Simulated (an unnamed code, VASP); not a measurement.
# Cross-check of Sn11Ge5Te16 (Sn0.7Ge0.3Te, rock-salt cubic) between VASP and the unnamed code, part 2 of 2

One calculation is typed for both programs; each brings its own data sets. How far apart do they land? The cell is invented: As first built, before any earlier steps moved the atoms or strained the cell (in the runner's words): 1x2x2 conventional cells of the SnTe type (32 atoms: 5 Ge, 11 Sn, 16 Te); Sn/Ge share their sites, the best of 600 random draws by like-pair counts in two shells; start lattice by linear mixing of the end members' cells; atoms moved at random by 0.02 A. It may not be a known or stable phase. Of the first pair: The structure shown is the start of the unnamed-code relaxation below; VASP solves that cell, so the two are compared at the walk's first step.

VASP 6.6.1 and the unnamed code.

So far: Starting point; the unnamed code: relaxation, PBEsol.

### Step 3. VASP: single point, PBEsol, start cell, pair 1

Level of this step: PBEsol; plane waves and PAW (Ge_d, Sn_d, Te); invented cell (VASP).

The same cell, functional, mesh and smearing now go to VASP, with its own data sets.

Lines of VASP's logs that name or quote its potential files are left out.

Contents of INCAR:

```
SYSTEM = Sn11Ge5Te16
PREC = Accurate
ENCUT = 410
EDIFF = 1E-06
NELM = 120
ISMEAR = 1
SIGMA = 0.15
LREAL = Auto
ALGO = Normal
GGA = PS
NBANDS = 188
LORBIT = 11
LWAVE = .FALSE.
LCHARG = .FALSE.
ISIF = 2
ISYM = 0
LASPH = .TRUE.
GGA_COMPAT = .FALSE.
EFERMI = MIDGAP
KPAR = 4
```

Contents of POSCAR:

```
Sn11Ge5Te16
1.0
    6.2148200000      0.0000000000      0.0000000000
    0.0000000000     12.4296400000      0.0000000000
    0.0000000000      0.0000000000     12.4296400000
Ge Sn Te
5 11 16
Direct
    0.9914365983      0.0009734795      0.9996025629
    0.9951535201      0.2511174901      0.7499171336
    0.5094918276      0.2464270888      0.4987111453
    0.5001592966      0.4993789040      0.2510531278
    0.0028641216      0.5007707383      0.5001110249
    0.9977762831      0.2502968710      0.2514393015
    0.5003845646      0.9966177621      0.2527185019
    0.4984054245      0.2514232110      0.9992002986
    0.0034916538      0.9994818836      0.5024119765
    0.5042141204      0.9989669854      0.7453071851
    0.0011263399      0.4984215150      0.0015929665
    0.0012228834      0.7494102806      0.2484786365
    0.4972790845      0.7523709456      0.0015607853
    0.9993209779      0.7505285752      0.7514940095
    0.4994191304      0.4971020882      0.7526766664
    0.4989846850      0.7490160616      0.5000466627
    0.4969411825      0.9982670455      0.0003700831
    0.4977457111      0.2506991353      0.2506589089
    0.0064040471      0.9995864723      0.2501681465
    0.9982911814      0.2519381092      0.0008125738
    0.5012856366      0.0030732990      0.5004891533
    0.5009316440      0.2479235119      0.7472219630
    0.9984038154      0.0001930868      0.7482678501
    0.9969878452      0.2512462147      0.4991214548
    0.4981801565      0.4994834927      0.9982670455
    0.5028464219      0.7523387644      0.2517128412
    0.0050363486      0.4968607297      0.2515036638
    0.9996427893      0.7522583116      0.9989991665
    0.5027176974      0.5029188295      0.5010523233
    0.5005615609      0.7498125449      0.7509308395
    0.9995623365      0.4982123376      0.7510917452
    0.0055512469      0.7507377527      0.5018407613
```

Contents of KPOINTS:

```
Points of the shifted mesh
16
Reciprocal
 0.1250000000  0.2500000000  0.2500000000 1
 0.1250000000  0.2500000000  0.7500000000 1
 0.1250000000  0.7500000000  0.2500000000 1
 0.1250000000  0.7500000000  0.7500000000 1
 0.3750000000  0.2500000000  0.2500000000 1
 0.3750000000  0.2500000000  0.7500000000 1
 0.3750000000  0.7500000000  0.2500000000 1
 0.3750000000  0.7500000000  0.7500000000 1
 0.6250000000  0.2500000000  0.2500000000 1
 0.6250000000  0.2500000000  0.7500000000 1
 0.6250000000  0.7500000000  0.2500000000 1
 0.6250000000  0.7500000000  0.7500000000 1
 0.8750000000  0.2500000000  0.2500000000 1
 0.8750000000  0.2500000000  0.7500000000 1
 0.8750000000  0.7500000000  0.2500000000 1
 0.8750000000  0.7500000000  0.7500000000 1
```

Potentials, in the order of the species: Ge_d, Sn_d and Te (PBE family, release 64).

Started as:

```sh
$ mpirun -np 4 vasp_std
```

Numbers of over 12 decimals in the logs are rounded to 6 here.

What it wrote:

```text
[banner, memory and clock lines left out]
running    4 mpi-ranks, on    1 nodes
[...]
|                                                                             |
|               ----> ADVICE to this user running VASP <----                  |
|                                                                             |
|     You enforced a specific xc type in the INCAR file but a different       |
|     [... a line on the potential file left out ...]
|     I HOPE YOU KNOW WHAT YOU ARE DOING!                                     |
|                                                                             |

 LDA part: xc-table for (Slater+PW92), standard interpolation
 POSCAR, INCAR and KPOINTS ok, starting setup
[...]
entering main loop
       N       E                     dE             d eps       ncg     rms          rms(c)
DAV:   1     0.401963810432E+04    0.40196E+04   -0.11269E+05  7040   0.218E+03
DAV:   2     0.762650242978E+03   -0.32570E+04   -0.31670E+04  6016   0.653E+02
DAV:   3    -0.340047353187E+02   -0.79665E+03   -0.75851E+03  6696   0.235E+02
DAV:   4    -0.129473377745E+03   -0.95469E+02   -0.91180E+02  7072   0.799E+01
[...]
DAV:  12    -0.133901050006E+03   -0.77289E-05   -0.58004E-05  7624   0.290E-02    0.174E-02
DAV:  13    -0.133901047986E+03    0.20196E-05   -0.53716E-06  6256   0.881E-03    0.110E-02
DAV:  14    -0.133901048069E+03   -0.82706E-07   -0.14342E-06  3784   0.457E-03
   1 F= -.13390105E+03 E0= -.13391373E+03  d E =0.380412E-01
```

Parts of OUTCAR (step 3):

```text
  Total       -2.4919084     -3.8151707     -3.6773369     -0.0420513     -0.0753133     -0.0491864
  in kB       -4.1581199     -6.3661797     -6.1361837     -0.0701689     -0.1256714     -0.0820749
  external PRESSURE =      -5.5534944 kB  Pullay stress =       0.0000000 kB

 POSITION                                       TOTAL-FORCE (eV/Angst)
 -----------------------------------------------------------------------------------
      6.16160      0.01210     12.42470        -0.014118     -0.034162      0.036474
      6.18470      3.12130      9.32120        -0.020434      0.010222     -0.028827
      3.16640      3.06300      6.19880         0.035579      0.054323      0.021712
      3.10840      6.20710      3.12050        -0.034789     -0.112977      0.113840
      0.01780      6.22440      6.21620        -0.005102     -0.093558      0.000837
      6.20100      3.11110      3.12530        -0.003293     -0.044869      0.009048
      3.10980     12.38760      3.14120         0.055772      0.171023     -0.190430
      3.09750      3.12510     12.41970        -0.003518     -0.121959     -0.011200
      0.02170     12.42320      6.24480        -0.026415      0.084698     -0.095081
      3.13360     12.41680      9.26390        -0.074800      0.019214      0.269134
      0.00700      6.19520      0.01980        -0.044544      0.078243     -0.002479
      0.00760      9.31490      3.08850        -0.001286     -0.050800      0.071924
      3.09050      9.35170      0.01940         0.011215     -0.029879     -0.032819
      6.21060      9.32880      9.34080         0.001168     -0.040153     -0.049918
[...]
-----------------------------------------------------------------------------------
    total drift:                                0.012001     -0.028952      0.009360

  FREE ENERGIE OF THE ION-ELECTRON SYSTEM (eV)
  ---------------------------------------------------
  free  energy   TOTEN  =      -133.9010480690 eV

  energy  without entropy=     -133.9390893111  energy(sigma->0) =     -133.91372848

[... 3 further parts left out ...]
[key lines of the parts left out:]
E-fermi :   6.9184
```

The run ends at a pressure of -0.56 GPa, with forces up to 0.63 eV/Å.

### Step 4. Side by side

Known differences besides the potentials themselves: the data sets hold 480 valence electrons in the unnamed code (on its default PAW (the set named soft_2) files) and 320 in VASP; the cutoff is 420 eV in the unnamed code and 410 eV in VASP (PREC = Accurate, projectors in real space); the unnamed code makes its cores anew for this functional, VASP keeps those of its PBE data sets. Total energies have different zeros and are not compared.

Forces on 7 of the 32 atoms, those with the largest forces and the largest differences (eV/Å; atoms numbered as in POSCAR):

```csv
atom,"unnamed code x, y, z","VASP x, y, z"
Te18,"0.042, 0.384, 0.314","0.044, 0.382, 0.312"
Te20,"0.004, -0.444, -0.423","0.008, -0.459, -0.431"
Te23,"0.068, 0.376, 0.468","0.073, 0.377, 0.481"
Te24,"-0.041, 0.355, 0.447","-0.030, 0.357, 0.453"
Te25,"0.058, 0.043, 0.492","0.063, 0.051, 0.505"
Te26,"0.002, -0.488, -0.043","-0.001, -0.493, -0.050"
Te29,"-0.004, -0.413, -0.436","-0.004, -0.423, -0.441"
```

The forces differ by 5.2 meV/Å r.m.s., which is 2.7 % of the r.m.s. force of 0.193 eV/Å (both taken over all components).

### Step 5. The unnamed code: relaxation, PBEsol

This run makes the geometry at which the two programs are then compared. The cell compared in this pair holds 957.94 Å³, against 960.16 Å³ for the pair before.

The structure compared here is the end of the unnamed-code relaxation.

This is the run of step 2 again, met here at its other cell.

### Step 6. VASP: single point, PBEsol, relaxed cell, pair 2

The same cell, functional, mesh and smearing now go to VASP, with its own data sets.

INCAR, as its differences from that of step 3:

```diff
@@ -2,3 +2,3 @@
 PREC = Accurate
-ENCUT = 410
+ENCUT = 500
 EDIFF = 1E-06
```

Contents of POSCAR:

```
Sn11Ge5Te16
1.0
    6.2356910000      0.0421260000     -0.0377370000
    0.0842520000     12.4010980000     -0.0316500000
   -0.0754740000     -0.0316500000     12.3888480000
Ge Sn Te
5 11 16
Direct
    0.9722900000      0.9945600000      0.0051900000
    0.9723000000      0.2433800000      0.7541400000
    0.4729300000      0.2470400000      0.5063600000
    0.4769100000      0.4921200000      0.2578600000
    0.9760000000      0.4909600000      0.5051700000
    0.9930600000      0.2494400000      0.2549300000
    0.4927400000      0.9953600000      0.2510700000
    0.4929400000      0.2492400000      0.0039900000
    0.9901200000      0.9966800000      0.5049600000
    0.4932900000      0.9995600000      0.7516900000
    0.9946100000      0.4945400000      0.0048800000
    0.0005900000      0.7473400000      0.2510900000
    0.4957200000      0.7492500000      0.0013000000
    0.9956000000      0.7447400000      0.7504900000
    0.4934400000      0.4972100000      0.7530200000
    0.4978700000      0.7436400000      0.4997900000
    0.5195100000      0.0039200000      0.9981400000
    0.5086200000      0.2607900000      0.2537500000
    0.0071000000      0.0037700000      0.2397800000
    0.0072000000      0.2479500000      0.9895300000
    0.5050300000      0.0124000000      0.4975600000
    0.5187100000      0.2529800000      0.7400300000
    0.0068000000      0.0114000000      0.7532900000
    0.0193100000      0.2599500000      0.5042400000
    0.5104200000      0.5031700000      0.0031500000
    0.5135900000      0.7479100000      0.2473000000
    0.0245600000      0.5021200000      0.2540400000
    0.0085000000      0.7619200000      0.9971000000
    0.5223200000      0.4958500000      0.4908700000
    0.5100200000      0.7532000000      0.7466700000
    0.0080400000      0.4969500000      0.7397400000
    0.0116400000      0.7485300000      0.4977100000
```

KPOINTS is that of step 3.

Started as:

```sh
$ mpirun -np 4 vasp_std
```

What it wrote:

```text
[banner, memory and clock lines left out]
running    4 mpi-ranks, on    1 nodes
[...]
[... a notice as in an earlier step ...]

 LDA part: xc-table for (Slater+PW92), standard interpolation
 POSCAR, INCAR and KPOINTS ok, starting setup
[...]
entering main loop
       N       E                     dE             d eps       ncg     rms          rms(c)
DAV:   1     0.434990827526E+04    0.43499E+04   -0.12466E+05  7296   0.246E+03
DAV:   2     0.887164088482E+03   -0.34627E+04   -0.33544E+04  6016   0.755E+02
DAV:   3    -0.121407626603E+02   -0.89930E+03   -0.85435E+03  6624   0.257E+02
DAV:   4    -0.128467259739E+03   -0.11633E+03   -0.11115E+03  7044   0.901E+01
[...]
DAV:  12    -0.134527288957E+03   -0.65175E-05   -0.68282E-05  7936   0.354E-02    0.334E-02
DAV:  13    -0.134527286840E+03    0.21172E-05   -0.33625E-05  6816   0.176E-02    0.174E-02
DAV:  14    -0.134527286917E+03   -0.77067E-07   -0.29317E-06  4760   0.764E-03
   1 F= -.13452729E+03 E0= -.13453488E+03  d E =0.227821E-01
```

From OUTCAR (step 6):

```text
  Total        0.1254915     -0.0467206      0.0123088     -0.0396513      0.0205164      0.0498406
  in kB        0.2098881     -0.0781416      0.0205869     -0.0663179      0.0343143      0.0833599
  external PRESSURE =       0.0507778 kB  Pullay stress =       0.0000000 kB

 POSITION                                       TOTAL-FORCE (eV/Angst)
 -----------------------------------------------------------------------------------
      6.14630     12.37443     -0.00387         0.010521      0.005213     -0.002956
      6.02655      3.03527      9.29853         0.007924      0.006527     -0.001105
      2.93164      3.06746      6.24755         0.010744      0.004523     -0.003388
      2.99586      6.11476      3.16102         0.010677      0.001947     -0.002950
      6.08927      6.11357      6.20610         0.013652      0.002299     -0.001902
      6.19419      3.12709      3.11292         0.002708     -0.000381     -0.002745
      3.13749     12.35637      3.06037         0.001950      0.001893     -0.002475
      3.09452      3.11149      0.02294         0.000191      0.003773     -0.002813
      6.21994     12.38565      6.18696         0.003418      0.008170     -0.000107
      3.10349     12.39263      9.26232        -0.001594      0.001822     -0.001744
      6.24338      6.17458      0.00727         0.002577      0.007131     -0.005985
      0.04769      9.25991      3.08704         0.002193     -0.002310     -0.001809
      3.15418      9.31236     -0.02632         0.000863      0.002976     -0.000300
      6.21436      9.25378      9.23656         0.003041      0.001981     -0.000631
[...]
-----------------------------------------------------------------------------------
    total drift:                                0.009998     -0.033576      0.011873

  FREE ENERGIE OF THE ION-ELECTRON SYSTEM (eV)
  ---------------------------------------------------
  free  energy   TOTEN  =      -134.5272869170 eV

  energy  without entropy=     -134.5500690097  energy(sigma->0) =     -134.53488095

[... 1 part as in an earlier step ...]

[... 2 further parts left out ...]
[key lines of the parts left out:]
E-fermi :   7.0156
```

The run ends at a pressure of 0.01 GPa, with forces up to 0.015 eV/Å.

### Step 7. Differences

What differs besides the data sets and the points named for the pairs above, as far as they apply: the data sets hold 480 valence electrons in the unnamed code (on its default PAW (the set named soft_2) files) and 320 in VASP; the cutoff is 420 eV in the unnamed code and 500 eV in VASP (PREC = Accurate, projectors in real space); the unnamed code's pressure holds a Pulay correction, VASP's none. Total energies have different zeros and are not compared.

The two programs side by side:

```csv
quantity,unnamed code,VASP,difference
pressure (GPa),0.00,0.01,-0.01
gap on the k mesh (eV),0.636,0.635,+0.002
```

The largest component of a force difference here is 14 meV/Å. A gap on the mesh is an upper bound, since the band edges may lie between its points.

### Step 8. What came out

| Property | Result |
| --- | --- |
| r.m.s. force difference (single point, PBEsol, start cell, pair 1) | 5.2 meV/Å |
| difference in gap on the k mesh (single point, PBEsol, relaxed cell, pair 2) | 0.0016 eV |

**Reading.** The r.m.s. force difference is 5.2 meV/Å (single point, PBEsol, start cell, pair 1), within the 12 meV/Å picked in this series as the mark of a large difference. The data sets hold unlike numbers of valence electrons (480 in the unnamed code and 320 in VASP), so part of the differences may come from the potentials. Such differences can come from data sets, numerical settings and the points named under the comparisons, not from the functional's error against experiment.

[Lines on the potential files, build, host, timing and source positions are cut from VASP's logs without a mark.]

[Logs are printed without paths, hosts, clocks, repeated set-up lines and the standing remarks that a program may print on its own settings, such as how far it seeks lower states.]

[Hosts, paths, dates, database ids (printed as entryN), source tags and the programs' standing remarks are cut or masked in the printed files.]

[VASP runs that did not converge can be left out without a line of their own.]
